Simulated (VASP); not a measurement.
The system is MnZn.

```
Zn Mn
1.0
     2.64149    0.00000    0.00000
    -1.32075    2.28760    0.00000
     0.00000    0.00000    4.40095
Zn Mn
1 1
Direct
  0.33333 0.66667 0.00000
  0.66667 0.33333 0.50000
```

The cell comes from a database or a generator and needn't be the stable form of this composition.

```yaml
Program: VASP 6.6.1
Task: relaxation of cell and atoms
Functional: r2SCAN
Dispersion: rVV10
Potentials_or_basis: VASP PAW PBE potentials, release 64 (Zn, Mn_pv)
Cutoff: 600 eV
k_mesh: 8 × 8 × 5
Occupations: methfessel-paxton, width 0.1 eV
Spin: collinear spin, ferromagnetic start
Starting_moments: "[0.0, 4.0] μB"
```

At the start: pressure 8.7 GPa; volume 13.30 Å³/atom.

Question: How do energy, volume and symmetry change on relaxing?

Answer: Over 7 steps the energy falls by 40.9 meV/atom and the volume is 14.32 Å³/atom (+7.7 %); space group P-6m2 (No. 187, to 0.05 Å); moment 3.63 μB per cell.

The path:
```tsv
step	energy change (eV)	largest force (eV/Å)	pressure (GPa)	volume (Å³)
1	0.0000	0.0000	8.69	26.59
2	-0.0694	0.0000	-2.87	29.45
3	-0.0731	0.0000	-0.96	28.86
4	-0.0731	0.0000	-1.18	28.93
5	-0.0815	0.0000	-0.28	28.70
6	-0.0819	0.0000	-0.04	28.65
7	-0.0819	0.0000	0.02	28.64
```

Final structure:
```xyz
2
Lattice="2.7628 0.0000 0.0000 -1.3814 2.3926 0.0000 0.0000 0.0000 4.3327" Properties=species:S:1:pos:R:3 pbc="T T T"
Zn    0.0000    1.5951    0.0000
Mn    1.3814    0.7975    2.1663
```

Caveat: the PAW data sets were made with another functional, which shifts forces and pressure a little; pairwise dispersion overbinds metals, which lowers pressure and volume.

Timing: the VASP run behind this (2 atoms in its input) took 11 min (wall time) on one MPI rank of Intel Xeon Platinum 8488C (Sapphire Rapids). Command: `mpirun -np 1 vasp_std > vasp.out`. The host was shared with other jobs, which can slow a run.
